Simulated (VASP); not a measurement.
# MgAu (Pm-3m) in VASP: notebook, part 2 of 2

VASP 6.6.1. The steps go on from the part before.

### Step 3. Relaxation of cell and atoms, r2SCAN

This run uses another cell than the first one, of 17.31 Å³/atom.

File POSCAR:

```
MgAu
1.0
    3.2590000000      0.0000000000      0.0000000000
    0.0000000000      3.2590000000      0.0000000000
    0.0000000000      0.0000000000      3.2590000000
Mg Au
1 1
Direct
    0.5000000000      0.5000000000      0.5000000000
    0.0000000000      0.0000000000      0.0000000000
```

File INCAR.step1:

```
SYSTEM = MgAu
PREC     = Accurate       ! precision mode
ENCUT    = 660            ! plane-wave cutoff, eV
ISMEAR   = -1             ! smearing method
SIGMA    = 0.1            ! smearing width, eV
LREAL    = .False.        ! projectors in reciprocal space
LASPH    = .True.         ! aspherical terms in the spheres
NELM     = 120            ! most SCF steps
GGA      = PE             ! functional
ALGO     = Normal         ! electronic algorithm
EDIFF    = 1E-5           ! SCF threshold, eV
LWAVE    = .True.         ! write WAVECAR
LCHARG   = .False.        ! write CHGCAR
GGA_COMPAT= .False.      
IBRION   = 2              ! ionic algorithm
ISIF     = 3              ! what is computed and relaxed
EDIFFG   = -0.005         ! ionic threshold
NELMIN   = 4            
NSW      = 100            ! ionic steps
```

File INCAR.step2:

```
SYSTEM = MgAu
PREC     = Accurate       ! precision mode
ENCUT    = 660            ! plane-wave cutoff, eV
EDIFF    = 1E-7           ! SCF threshold, eV
ISMEAR   = -1             ! smearing method
SIGMA    = 0.1            ! smearing width, eV
LREAL    = .False.        ! projectors in reciprocal space
LASPH    = .True.         ! aspherical terms in the spheres
NELM     = 120            ! most SCF steps
ALGO     = Normal         ! electronic algorithm
ISIF     = 3              ! what is computed and relaxed
LWAVE    = .False.        ! write WAVECAR
LCHARG   = .False.        ! write CHGCAR
METAGGA  = R2SCAN         ! meta-GGA
LMIXTAU  = .True.       
IBRION   = 2              ! ionic algorithm
NSW      = 80             ! ionic steps
EDIFFG   = -0.01          ! ionic threshold
ISTART   = 1            
GGA_COMPAT= .False.      
NELMIN   = 4
```

File KPOINTS:

```
Automatic mesh
0
Gamma
  10 10 10
  0 0 0
```

Potentials or basis: VASP PAW PBE potentials, release 64 (Mg, Au).

Command:

```sh
$ cat potpaw_PBE.64/Mg/POTCAR potpaw_PBE.64/Au/POTCAR > POTCAR
$ cp INCAR.step1 INCAR
$ mpirun -np 1 vasp_std > vasp.out
$ cp INCAR.step2 INCAR
$ mpirun -np 1 vasp_std > vasp.out
```

OUTCAR:

```text
SYSTEM = MgAu
   PREC = Accurate
   ENCUT = 660
   EDIFF = 1E-7
   ISMEAR = -1
   LREAL = .False.
   LASPH = .True.
   NELM = 120
   ISIF = 3
   METAGGA = R2SCAN
   IBRION = 2
   NSW = 80
   EDIFFG = -0.01
   ISTART = 1
   NELMIN = 4

 ion  position               nearest neighbor table
   1  0.500  0.500  0.500-   2 2.82   2 2.82   2 2.82   2 2.82   2 2.82   2 2.82   2 2.82   2 2.82

   2  0.000  0.000  0.000-   1 2.82   1 2.82   1 2.82   1 2.82   1 2.82   1 2.82   1 2.82   1 2.82

  LATTYP: Found a simple cubic cell.
 ALAT       =     3.2590000000

  Lattice vectors:

 A1 = (   3.2590000000,   0.0000000000,   0.0000000000)
 A2 = (   0.0000000000,   3.2590000000,   0.0000000000)
 A3 = (   0.0000000000,   0.0000000000,   3.2590000000)

Analysis of symmetry for initial positions (statically):
=====================================================================
 Subroutine PRICEL returns:
 Original cell was already a primitive cell.

 Routine SETGRP: Setting up the symmetry group for a
 simple cubic supercell.

 Subroutine GETGRP returns: Found 48 space group operations
 (whereof 48 operations were pure point group operations)
 out of a pool of 48 trial point group operations.

The static configuration has the point symmetry O_h .

Analysis of symmetry for dynamics (positions and initial velocities):
=====================================================================
 Subroutine PRICEL returns:
 Original cell was already a primitive cell.

 Routine SETGRP: Setting up the symmetry group for a
 simple cubic supercell.

 Subroutine GETGRP returns: Found 48 space group operations
 (whereof 48 operations were pure point group operations)
 out of a pool of 48 trial point group operations.

The dynamic configuration has the point symmetry O_h .

 Subroutine INISYM returns: Found 48 space group operations
 (whereof 48 operations are pure point group operations),
 and found     1 'primitive' translations

----------------------------------------------------------------------------------------

                                     Primitive cell

  volume of cell :      34.6141

  direct lattice vectors                    reciprocal lattice vectors
     3.259000000  0.000000000  0.000000000     0.306842590  0.000000000  0.000000000
     0.000000000  3.259000000  0.000000000     0.000000000  0.306842590  0.000000000
     0.000000000  0.000000000  3.259000000     0.000000000  0.000000000  0.306842590

  length of vectors
     3.259000000  3.259000000  3.259000000     0.306842590  0.306842590  0.306842590

  position of ions in fractional coordinates (direct lattice)
     0.500000000  0.500000000  0.500000000
     0.000000000  0.000000000  0.000000000

  ion indices of the primitive-cell ions
   primitive index   ion index
                 1           1
                 2           2

----------------------------------------------------------------------------------------

 KPOINTS: Automatic mesh

Automatic generation of k-mesh.
 Grid dimensions read from file:
 generate k-points for:   10   10   10
[... 50 lines left out ...]
   dimension x,y,z NGXF=    56 NGYF=   56 NGZF=   56
   ions per type =               1   1
   NGX,Y,Z   is equivalent  to a cutoff of  14.28, 14.28, 14.28 a.u.
   NGXF,Y,Z  is equivalent  to a cutoff of  28.57, 28.57, 28.57 a.u.
 SYSTEM =  MgAu
   PREC   = accura    normal or accurate (medium, high low for compatibility)
   ISTART =      1    job   : 0-new  1-cont  2-samecut
   ICHARG =      0    charge: 1-file 2-atom 10-const
   ISPIN  =      1    spin polarized calculation?
   LNONCOLLINEAR =      F non collinear calculations
   LSORBIT =      F    spin-orbit coupling
   LASPH  =      T    aspherical Exc in radial PAW
   ENCUT  =  660.0 eV  48.51 Ry    6.96 a.u.   6.83  6.83  6.83*2*pi/ulx,y,z
   NELM   =    120;   NELMIN=  4; NELMDL=  0     # of ELM steps
   EDIFF  = 0.1E-06   stopping-criterion for ELM
   LREAL  =      F    real-space projection
   EDIFFG = -.1E-01   stopping-criterion for IOM
   NSW    =     80    number of steps for IOM
   IBRION =      2    ionic relax: 0-MD 1-quasi-New 2-CG
   NFREE  =      1    steps in history (QN), initial steepest desc. (CG)
   ISIF   =      3    stress and relaxation
   ISYM   =      2    0-nonsym 1-usesym 2-fastsym
   POTIM  = 0.5000    time-step for ionic-motion
   TEBEG  =    0.0;   TEEND  =   0.0 temperature during run
   PSTRESS=    0.0 pullay stress
   NELECT =      13.0000    total number of electrons
   NUPDOWN=      -1.0000    fix difference up-down
   EMIN   =  10.00;   EMAX   =-10.00  energy-range for DOS
   EFERMI =   0.00;   METHOD = LEGACY
   ISMEAR =    -1;   SIGMA  =   0.10  broadening in eV -4-tet -1-fermi 0-gaus
   EFERMI_NEDOS =   21; number of points for ismear=-14 and -15
   IALGO  =     38    algorithm
   IMIX   =      4    mixing-type and parameters
     AMIX     =   0.40;   BMIX     =  1.00
     AMIX_MAG =   1.60;   BMIX_MAG =  1.00
  volume/ion in A,a.u.               =      17.31       116.79
  Fermi-wavevector in a.u.,A,eV,Ry     =   1.181150  2.232049 18.981685  1.395114
  Thomas-Fermi vector in A             =   2.317429
   LORBIT       =      0    0 simple, 1 ext, 2 COOP (PROOUT), +10 PAW based schemes
   METAGGA = R2SCAN    functional components
   LHFCALC =     F    Hartree Fock is set to
   AEXX    =    0.0000 exact exchange contribution
   IVDW    =     0    specifies the selected vdW correction
   LEPSILON=     F    determine dielectric tensor
   LRPA    =     F    only Hartree local field effects (RPA)
 conjugate gradient relaxation of ions
 non-spin polarized calculation
  energy-cutoff  :      660.00
  volume of cell :       34.61
 maximum number of plane-waves:      1357
 NGX is ok and might be reduce to    28
   NGX = 13   NGY = 13   NGZ = 13

--------------------------------------- Ionic step        1  -------------------------------------------

 number of electron      12.9999998 magnetization

 Free energy of the ion-electron system (eV)
  ---------------------------------------------------
  ext. energy  EPLUGINS =         0.00000000
  ---------------------------------------------------
  free energy    TOTEN  =       -56.01055195 eV

  energy without entropy =      -55.99805938  energy(sigma->0) =      -56.00430567

------------------------ aborting loop because EDIFF is reached ----------------------------------------

  FORCE on cell =-STRESS in cart. coord.  units (eV):
  Direction    XX          YY          ZZ          XY          YZ          ZX
  --------------------------------------------------------------------------------------
  -------------------------------------------------------------------------------------
  Total        0.1267509      0.1267509      0.1267509      0.0000000      0.0000000      0.0000000
  in kB        5.8668980      5.8668980      5.8668980      0.0000000      0.0000000      0.0000000
  external PRESSURE =       5.8668980 kB  Pullay stress =       0.0000000 kB
[... 59 lines left out ...]
--------------------------------------- Ionic step        3  -------------------------------------------

 number of electron      12.9999998 magnetization

 Free energy of the ion-electron system (eV)
  ---------------------------------------------------
  ext. energy  EPLUGINS =         0.00000000
  ---------------------------------------------------
  free energy    TOTEN  =       -56.01093199 eV

  energy without entropy =      -55.99835016  energy(sigma->0) =      -56.00464107

 E-fermi :   6.7271     XC(G=0): -11.8088

 val. band max:        6.4364148852   @ k =   0.5000   0.4000   0.4000
 cond. band min:       6.7353859654   @ k =   0.5000   0.5000   0.3000
 fundamental gap:      0.2989710802
 Fermi energy:         6.7270869930

 k-point     1 :       0.0000    0.0000    0.0000
  band No.  band energies     occupation
      1      -2.8231      2.00000
      2       0.6298      2.00000
      3       0.6298      2.00000
      4       2.4581      2.00000
      5       2.4581      2.00000
      6       2.4581      2.00000
      7      12.4840      0.00000
      8      12.4840      0.00000
      9      12.4840      0.00000
     10      16.1015      0.00000
[... 287 lines left out ...]
 k-point    24 :       0.3000    0.1000    0.1000
  band No.  band energies     occupation
      1      -1.1575      2.00000
      2       0.9531      2.00000
      3       1.2912      2.00000
      4       1.8639      2.00000
      5       1.9962      2.00000
      6       2.3624      2.00000
      7       7.1901      0.01933
      8      12.8524      0.00000
      9      12.9190      0.00000
     10      16.2746      0.00000

 [... further k-points ...]

------------------------ aborting loop because EDIFF is reached ----------------------------------------

  FORCE on cell =-STRESS in cart. coord.  units (eV):
  Direction    XX          YY          ZZ          XY          YZ          ZX
  --------------------------------------------------------------------------------------
  -------------------------------------------------------------------------------------
  Total        0.0013607      0.0013607      0.0013607      0.0000000      0.0000000     -0.0000000
  in kB        0.0626039      0.0626039      0.0626039      0.0000000      0.0000000     -0.0000000
  external PRESSURE =       0.0626039 kB  Pullay stress =       0.0000000 kB
[... 17 lines left out ...]
  FREE ENERGIE OF THE ION-ELECTRON SYSTEM (eV)
  ---------------------------------------------------
  free  energy   TOTEN  =       -56.0109319878 eV

  energy  without entropy=      -55.9983501556  energy(sigma->0) =      -56.00464107

 reached required accuracy - stopping structural energy minimisation
```

Run time: 5.3 min. Hardware: 1 thread of Oxide Virtual Turin-like, shared host; peak memory 0.16 GiB.

Results:

- Free energy: -56.0109 eV
- Relaxed volume: 17.41 Å³/atom
- Relaxed cell: a = 3.266 Å, b = 3.266 Å, c = 3.266 Å, α = 90.00°, β = 90.00°, γ = 90.00°
- Space group after relaxing (to 0.1 Å): Pm-3m (No. 221)
- Energy gained by relaxing: 0.2 meV/atom
- Ionic steps: 3
- Pressure after relaxing: 0.0 GPa
- Band gap on the k mesh: zero (an odd number of electrons rules out a gap without spin polarisation)

The path:
| step | energy change (eV) | largest force (eV/Å) | pressure (GPa) | volume (Å³) |
| --- | --- | --- | --- | --- |
| 1 | 0.0000 | 0.0000 | 0.59 | 34.61 |
| 2 | -0.0003 | 0.0000 | -0.27 | 34.93 |
| 3 | -0.0004 | 0.0000 | 0.01 | 34.82 |

Final structure:
```cif
data_structure
_symmetry_space_group_name_H-M 'P 1'
_symmetry_Int_Tables_number 1
_cell_length_a 3.2656
_cell_length_b 3.2656
_cell_length_c 3.2656
_cell_angle_alpha 90.000
_cell_angle_beta 90.000
_cell_angle_gamma 90.000
_cell_volume 34.82
loop_
_atom_site_label
_atom_site_type_symbol
_atom_site_fract_x
_atom_site_fract_y
_atom_site_fract_z
_atom_site_occupancy
Mg1 Mg 0.50000 0.50000 0.50000 1
Au1 Au 0.00000 0.00000 0.00000 1
```

Caveat: the PAW data sets were made with another functional, which shifts forces and pressure a little; spin-orbit coupling is left out, which moves the levels of the heavy elements.

### Step 4. Relaxation of the atoms, r2SCAN

This run uses another cell than the first one, of 16.46 Å³/atom.

File POSCAR:

```
MgAu
1.0
    3.2048299700      0.0000000000      0.0000000000
    0.0000000000      3.2048299700      0.0000000000
    0.0000000000      0.0000000000      3.2048299700
Mg Au
1 1
Direct
    0.5000000000      0.5000000000      0.5000000000
    0.0000000000      0.0000000000      0.0000000000
```

File INCAR.step1:

```
PREC     = Accurate       # precision mode
ENCUT    = 580            # plane-wave cutoff, eV
ISMEAR   = -1             # smearing method
SIGMA    = 0.1            # smearing width, eV
LREAL    = F              # projectors in reciprocal space
LASPH    = T              # aspherical terms in the spheres
NELM     = 120            # most SCF steps
GGA      = PE             # functional
ALGO     = Normal         # electronic algorithm
EDIFF    = 1E-5           # SCF threshold, eV
LWAVE    = T              # write WAVECAR
LCHARG   = F              # write CHGCAR
GGA_COMPAT= F            
IBRION   = 2              # ionic algorithm
EDIFFG   = -0.01          # ionic threshold
NELMIN   = 4            
NSW      = 100            # ionic steps
```

File INCAR.step2:

```
PREC     = Accurate       # precision mode
ENCUT    = 580            # plane-wave cutoff, eV
EDIFF    = 1E-7           # SCF threshold, eV
ISMEAR   = -1             # smearing method
SIGMA    = 0.1            # smearing width, eV
LREAL    = F              # projectors in reciprocal space
LASPH    = T              # aspherical terms in the spheres
NELM     = 120            # most SCF steps
ALGO     = Normal         # electronic algorithm
ISIF     = 2              # what is computed and relaxed
LWAVE    = F              # write WAVECAR
LCHARG   = F              # write CHGCAR
METAGGA  = R2SCAN         # meta-GGA
LMIXTAU  = T            
IBRION   = 2              # ionic algorithm
NSW      = 50             # ionic steps
EDIFFG   = -0.01          # ionic threshold
ISTART   = 1            
GGA_COMPAT= F            
NELMIN   = 4
```

File KPOINTS:

```
Automatic mesh
0
Gamma
  10 10 10
```

Potentials or basis: VASP PAW PBE potentials, release 64 (Mg, Au).

Command:

```sh
$ cat potpaw_PBE.64/Mg/POTCAR potpaw_PBE.64/Au/POTCAR > POTCAR
$ cp INCAR.step1 INCAR
$ mpirun -np 1 vasp_std > vasp.out
$ cp INCAR.step2 INCAR
$ mpirun -np 1 vasp_std > vasp.out
```

OUTCAR:

```text
PREC = Accurate
   ENCUT = 580
   EDIFF = 1E-7
   ISMEAR = -1
   LREAL = F
   LASPH = T
   NELM = 120
   ISIF = 2
   METAGGA = R2SCAN
   IBRION = 2
   NSW = 50
   EDIFFG = -0.01
   ISTART = 1
   NELMIN = 4

 ion  position               nearest neighbor table
   1  0.500  0.500  0.500-   2 2.78   2 2.78   2 2.78   2 2.78   2 2.78   2 2.78   2 2.78   2 2.78

   2  0.000  0.000  0.000-   1 2.78   1 2.78   1 2.78   1 2.78   1 2.78   1 2.78   1 2.78   1 2.78

  LATTYP: Found a simple cubic cell.
[... 505 lines left out ...]

  FORCE on cell =-STRESS in cart. coord.  units (eV):
  Direction    XX          YY          ZZ          XY          YZ          ZX
  --------------------------------------------------------------------------------------
  -------------------------------------------------------------------------------------
  Total        1.2484113      1.2484113      1.2484113     -0.0000000      0.0000000      0.0000000
  in kB       60.7649714     60.7649714     60.7649714     -0.0000000      0.0000000      0.0000000
  external PRESSURE =      60.7649714 kB  Pullay stress =       0.0000000 kB

 VOLUME and BASIS-vectors are now :
 -----------------------------------------------------------------------------
  energy-cutoff  :      580.00
  volume of cell :       32.92
      direct lattice vectors                 reciprocal lattice vectors
     3.204829970  0.000000000  0.000000000     0.312029034  0.000000000  0.000000000
     0.000000000  3.204829970  0.000000000     0.000000000  0.312029034  0.000000000
     0.000000000  0.000000000  3.204829970     0.000000000  0.000000000  0.312029034

 POSITION                                       TOTAL-FORCE (eV/Angst)
 -----------------------------------------------------------------------------------
      1.60241      1.60241      1.60241         0.000000      0.000000      0.000000
      0.00000      0.00000      0.00000         0.000000      0.000000      0.000000
 -----------------------------------------------------------------------------------
    total drift:                               -0.000000     -0.000000     -0.000000

  FREE ENERGIE OF THE ION-ELECTRON SYSTEM (eV)
  ---------------------------------------------------
  free  energy   TOTEN  =       -55.9764173781 eV

  energy  without entropy=      -55.9643732084  energy(sigma->0) =      -55.97039529

 reached required accuracy - stopping structural energy minimisation
```

OUTCAR.step1:

```text
PREC = Accurate
   ENCUT = 580
   ISMEAR = -1
   LREAL = F
   LASPH = T
   NELM = 120
   GGA = PE
[... 537 lines left out ...]
      1.60241      1.60241      1.60241         0.000000      0.000000      0.000000
      0.00000      0.00000      0.00000         0.000000      0.000000      0.000000
 -----------------------------------------------------------------------------------
    total drift:                               -0.000000     -0.000000     -0.000000

  FREE ENERGIE OF THE ION-ELECTRON SYSTEM (eV)
  ---------------------------------------------------
  free  energy   TOTEN  =        -5.8941531967 eV

  energy  without entropy=       -5.8808667620  energy(sigma->0) =       -5.88750998

 reached required accuracy - stopping structural energy minimisation
```

Wall time 89 s (1 thread of Oxide Virtual Turin-like, shared host); peak memory 0.15 GiB.

Results:

```yaml
Free_energy: -55.9764 eV
Pressure_after_relaxing: 6.1 GPa
Band_gap_on_the_k_mesh: zero (an odd number of electrons rules out a gap without spin polarisation)
```

Final structure:
```
Mg Au
1.0
     3.20483    0.00000    0.00000
     0.00000    3.20483    0.00000
     0.00000    0.00000    3.20483
Mg Au
1 1
Direct
  0.50000 0.50000 0.50000
  0.00000 0.00000 0.00000
```

Levels at points of the mesh, in eV from the Fermi level:
```
           k point  band 3  band 4  band 5  band 6  band 7  band 8  band 9  band 10
(0.00, 0.00, 0.00)   -6.46   -4.43   -4.43   -4.43    5.91    5.91    5.91     9.62
(0.50, 0.00, 0.00)   -5.23   -5.23   -4.61   -4.33   -2.73    7.91    9.18     9.18
(0.50, 0.50, 0.00)   -5.11   -5.11   -3.60   -1.56   -1.56   -0.56    4.77    12.82
(0.50, 0.50, 0.50)   -6.56   -3.55   -3.55    1.97    1.97    1.97    3.02     5.95
```

Caveat: the relaxation stopped at its first step, so nothing moved; the PAW data sets were made with another functional, which shifts forces and pressure a little; spin-orbit coupling is left out, which moves the levels of the heavy elements.

### Step 5. The runs side by side

| task | cell | cutoff (eV) | gap on the mesh (eV) | pressure (GPa) |
| --- | --- | --- | --- | --- |
| single point | a = 3.336 Å, 2 atoms | 660 | none | -5.1 |
| relaxation of cell and atoms | relaxed from a = 3.259 Å, 2 atoms | 660 | none | 0.0 |
| relaxation of the atoms | atoms relaxed from a = 3.205 Å, 2 atoms | 580 | none | 6.1 |

Alike in all rows: level r2SCAN; potentials or basis VASP PAW PBE potentials, release 64 (Mg, Au); no spin polarisation; k mesh 10 × 10 × 10; smearing fermi-dirac 0.1 eV.

Caveats: the PAW data sets were made with another functional, which shifts forces and pressure a little; spin-orbit coupling is left out, which moves the levels of the heavy elements; the cell stands under tension (at least some runs); the relaxation stopped at its first step, so nothing moved (at least some runs).

Absolute energies hang on the potentials; compare differences alone.

The gap in the log of VASP goes by the Fermi energy; the results here count the filled bands.